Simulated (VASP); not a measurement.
A run of VASP 6.6.1 is set up as follows.

Contents of INCAR:

```
PREC = Accurate ; ENCUT = 600
EDIFF = 1E-8 ; ISMEAR = 0
SIGMA = 0.02 ; LREAL = False
LASPH = True ; NELM = 100
ALGO = Normal ; ISIF = 2
LWAVE = False ; LCHARG = False
LEPSILON = True ; IBRION = 8
NSW = 1
```

KPOINTS

```
regular mesh
0
Gamma
  2 2 2
```

File POSCAR:

```
B2O3
1.0
    3.8874900000     -2.2890300000      0.0000000000
    3.8874900000      2.2890300000      0.0000000000
    0.0000000000      0.0000000000      4.0992200000
B O
4 6
Direct
    0.0054400000      0.3249500000      0.5676100000
    0.9945600000      0.6750500000      0.0676100000
    0.3249500000      0.0054400000      0.0676100000
    0.6750500000      0.9945600000      0.5676100000
    0.7539600000      0.2460400000      0.4994200000
    0.2460400000      0.7539600000      0.9994200000
    0.9212700000      0.6606900000      0.4189800000
    0.0787300000      0.3393100000      0.9189800000
    0.6606900000      0.9212700000      0.9189800000
    0.3393100000      0.0787300000      0.4189800000
```

Potentials or basis: VASP PAW LDA potentials, release 64 (B, O).

Launch:

```bash
$ cat potpaw_LDA.64/B/POTCAR potpaw_LDA.64/O/POTCAR > POTCAR
$ mpirun -np 1 vasp_std > vasp.out
```

Predict the electronic dielectric tensor (diagonal).

3.11, 3.00, 3.01.

Predict the Born charges (mean of the diagonal).

B +2.58; O -1.73, -1.72 e.

Estimate the band gap on the k mesh.

8.62 eV, indirect (least direct gap 8.85 eV).

Estimate the highest phonon frequency at Γ, LO-TO splitting left out.

1270 cm⁻¹.

Phonon frequencies in cm⁻¹ (negative: imaginary):
| q point | frequencies |
| --- | --- |
| (0.000, 0.000, 0.000) | 0 0 0 285 301 327 379 446 518 550 581 590 677 708 715 804 833 841 878 883 884 899 923 971 1009 1060 1124 1194 1269 1270 |

Caveat: the k mesh is coarse (spacing up to 0.80 Å⁻¹), so the values aren't converged. Expect the measured gap to be larger: semilocal functionals such as LDA lack the derivative discontinuity.

The VASP run behind this (10 atoms in its input) took 8.9 min on one MPI rank of Intel Xeon Platinum 8259CL (Skylake/Cascade Lake). The host was shared with other jobs, which can slow a run.
